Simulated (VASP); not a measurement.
# EuPd2 (Fd-3m) in VASP: further runs, part 2 of 2

VASP 6.6.1. Earlier steps stand in the parts before.

**3. Single point, PBE, collinear spin, typed start**

INCAR

```
PREC     = Accurate       # precision mode
ENCUT    = 520            # plane-wave cutoff, eV
EDIFF    = 1E-6           # SCF threshold, eV
ISMEAR   = 0              # smearing method
SIGMA    = 0.1            # smearing width, eV
LREAL    = False          # projectors in reciprocal space
LASPH    = True           # aspherical terms in the spheres
NELM     = 150            # most SCF steps
ALGO     = Normal         # electronic algorithm
ISIF     = 2              # what is computed and relaxed
LWAVE    = False          # write WAVECAR
LCHARG   = False          # write CHGCAR
ISPIN    = 2              # spin polarisation
MAGMOM   = 7 7 0 0 0 0    # initial moments
LORBIT   = 11             # projections on sites
LMAXMIX  = 6              # l up to which the mixer works
GGA      = PE             # functional
NBANDS   = 50             # bands
```

KPOINTS

```
Automatic mesh
0
Gamma
  4 4 4
```

POSCAR

```
EuPd2
1.0
    0.0000000000      3.8854950000      3.8854950000
    3.8854950000      0.0000000000      3.8854950000
    3.8854950000      3.8854950000      0.0000000000
Eu Pd
2 4
Direct
    0.2500000000      0.2500000000      0.2500000000
    0.0000000000      0.0000000000      0.0000000000
    0.6250000000      0.6250000000      0.1250000000
    0.6250000000      0.1250000000      0.6250000000
    0.6250000000      0.6250000000      0.6250000000
    0.1250000000      0.6250000000      0.6250000000
```

Potentials or basis: VASP PAW PBE potentials, release 64 (Eu, Pd).

Run with:

```bash
$ cat potpaw_PBE.64/Eu/POTCAR potpaw_PBE.64/Pd/POTCAR > POTCAR
$ mpirun -np 1 vasp_std > vasp.out
```

OUTCAR:

```text
PREC = Accurate
   ENCUT = 520
   EDIFF = 1E-6
   ISMEAR = 0
   LREAL = False
   LASPH = True
   NELM = 150
   ISIF = 2
   ISPIN = 2
   LORBIT = 11
   GGA = PE

 ion  position               nearest neighbor table
   1  0.250  0.250  0.250-   3 3.22   4 3.22   6 3.22   4 3.22   5 3.22   6 3.22   3 3.22   5 3.22
                             6 3.22   3 3.22   4 3.22   5 3.22   2 3.36   2 3.36   2 3.36   2 3.36
   2  0.000  0.000  0.000-   3 3.22   4 3.22   5 3.22   3 3.22   5 3.22   6 3.22   4 3.22   5 3.22
                             6 3.22   3 3.22   4 3.22   6 3.22   1 3.36   1 3.36   1 3.36   1 3.36
   3  0.625  0.625  0.125-   5 2.75   4 2.75   5 2.75   6 2.75   4 2.75   6 2.75   1 3.22   2 3.22
                             2 3.22   1 3.22   2 3.22   1 3.22
   4  0.625  0.125  0.625-   5 2.75   3 2.75   3 2.75   5 2.75   6 2.75   6 2.75   1 3.22   1 3.22
                             2 3.22   1 3.22   2 3.22   2 3.22
   5  0.625  0.625  0.625-   3 2.75   4 2.75   6 2.75   3 2.75   4 2.75   6 2.75   2 3.22   1 3.22
                             2 3.22   1 3.22   2 3.22   1 3.22
   6  0.125  0.625  0.625-   5 2.75   3 2.75   4 2.75   3 2.75   4 2.75   5 2.75   1 3.22   2 3.22
                             1 3.22   2 3.22   1 3.22   2 3.22

  LATTYP: Found a face centered cubic cell.
 ALAT       =     7.7709900000

  Lattice vectors:

 A1 = (   0.0000000000,   3.8854950000,   3.8854950000)
 A2 = (   3.8854950000,   0.0000000000,   3.8854950000)
 A3 = (   3.8854950000,   3.8854950000,   0.0000000000)

Analysis of symmetry for initial positions (statically):
=====================================================================
 Subroutine PRICEL returns:
 Original cell was already a primitive cell.

 Routine SETGRP: Setting up the symmetry group for a
 face centered cubic supercell.

 Subroutine GETGRP returns: Found 48 space group operations
 (whereof 24 operations were pure point group operations)
 out of a pool of 48 trial point group operations.

The static configuration has the point symmetry T_d .
[... 185 lines left out ...]
      4     -13.4654      1.00000
      5     -13.4654      1.00000
      6     -13.0081      1.00000
[... 405 lines left out ...]
     48       8.8121      0.00000
     49       8.9551      0.00000
 Fermi energy:         6.7395120669

 spin component 2

 k-point     1 :       0.0000    0.0000    0.0000
  band No.  band energies     occupation
      1     -31.4636      1.00000
      2     -31.2969      1.00000
      3     -11.2983      1.00000
      4     -11.2983      1.00000
      5     -11.2983      1.00000
      6     -10.7737      1.00000
[... 405 lines left out ...]
     48      11.3778      0.00000
     49      11.5118      0.00000
 [bands above 49 left out]

------------------------ aborting loop because EDIFF is reached ----------------------------------------

  FORCE on cell =-STRESS in cart. coord.  units (eV):
  Direction    XX          YY          ZZ          XY          YZ          ZX
  --------------------------------------------------------------------------------------
  -------------------------------------------------------------------------------------
  Total        1.1328762      1.1328762      1.1328762      0.0000000      0.0000000      0.0000000
  in kB       15.4711985     15.4711985     15.4711985      0.0000000      0.0000000      0.0000000
  external PRESSURE =      15.4711985 kB  Pullay stress =       0.0000000 kB

 VOLUME and BASIS-vectors are now :
 -----------------------------------------------------------------------------
  energy-cutoff  :      520.00
  volume of cell :      117.32
      direct lattice vectors                 reciprocal lattice vectors
     0.000000000  3.885495000  3.885495000    -0.128683733  0.128683733  0.128683733
     3.885495000  0.000000000  3.885495000     0.128683733 -0.128683733  0.128683733
     3.885495000  3.885495000  0.000000000     0.128683733  0.128683733 -0.128683733

 POSITION                                       TOTAL-FORCE (eV/Angst)
 -----------------------------------------------------------------------------------
      1.94275      1.94275      1.94275        -0.000000     -0.000000     -0.000000
      0.00000      0.00000      0.00000         0.000000      0.000000      0.000000
      2.91412      2.91412      4.85687         0.000000      0.000000     -0.000000
      2.91412      4.85687      2.91412         0.000000      0.000000     -0.000000
      4.85687      4.85687      4.85687         0.000000      0.000000     -0.000000
      4.85687      2.91412      2.91412         0.000000      0.000000     -0.000000
 -----------------------------------------------------------------------------------
    total drift:                                0.000000      0.000000      0.000000

  FREE ENERGIE OF THE ION-ELECTRON SYSTEM (eV)
  ---------------------------------------------------
  free  energy   TOTEN  =       -48.1512496386 eV

  energy  without entropy=      -48.0995635171  energy(sigma->0) =      -48.12540658

 total charge

# of ion       s       p       d       f       tot
--------------------------------------------------
    1        2.063   5.730   0.404   6.570  14.767
    2        2.063   5.730   0.404   6.570  14.767
    3        0.553   0.403   8.506   0.000   9.463
    4        0.553   0.403   8.506   0.000   9.463
    5        0.553   0.403   8.506   0.000   9.463
    6        0.553   0.403   8.506   0.000   9.463
--------------------------------------------------
tot          6.340  13.071  34.834  13.140  67.384

 magnetization (x)

# of ion       s       p       d       f       tot
--------------------------------------------------
    1        0.001  -0.099   0.112   6.531   6.545
    2        0.001  -0.099   0.112   6.531   6.545
    3       -0.005   0.025  -0.066   0.000  -0.046
    4       -0.005   0.025  -0.066   0.000  -0.046
    5       -0.005   0.025  -0.066   0.000  -0.046
    6       -0.005   0.025  -0.066   0.000  -0.046
--------------------------------------------------
tot         -0.019  -0.097  -0.040  13.062  12.905
```

OSZICAR:

```text
N       E                     dE             d eps       ncg     rms          rms(c)
DAV:   1     0.576816621257E+03    0.57682E+03   -0.28886E+04  2424   0.653E+03
DAV:   2     0.957605247339E+02   -0.48106E+03   -0.43105E+03  2424   0.668E+02
DAV:   3    -0.270637838200E+02   -0.12282E+03   -0.10663E+03  2450   0.220E+02
[... 41 lines left out ...]
DAV:  45    -0.481512511345E+02    0.46042E-05   -0.98378E-06  2380   0.391E-02    0.743E-02
DAV:  46    -0.481512564365E+02   -0.53020E-05   -0.92946E-06  2086   0.653E-02    0.925E-02
DAV:  47    -0.481512510140E+02    0.54225E-05   -0.25617E-06  1412   0.441E-02    0.626E-02
DAV:  48    -0.481512493972E+02    0.16168E-05   -0.41172E-06  1756   0.442E-02    0.316E-02
DAV:  49    -0.481512496386E+02   -0.24137E-06   -0.19753E-06  1286   0.190E-02
   1 F= -.48151250E+02 E0= -.48125407E+02  d E =-.516861E-01  mag=    13.7873
```

It took 5.7 min on 1 thread of Intel Xeon 6975P-C (Granite Rapids), shared host; peak memory 0.35 GiB.

Results:

```yaml
Free_energy: -48.1512 eV
Pressure: 1.5 GPa
Band_gap_on_the_k_mesh: none (metal or under the smearing width)
Net_moment: 13.79 μB per cell
Site_moments: Eu +6.54; Pd -0.05 μB
Valence_electrons_inside_the_program's_atomic_spheres: Eu 14.77; Pd 9.46
```

Caveat: spin-orbit coupling is left out, which moves the levels of the heavy elements; without U or exact exchange the f levels are misplaced, which can shift volumes. The state reached can hang on the start; a lower one may exist.
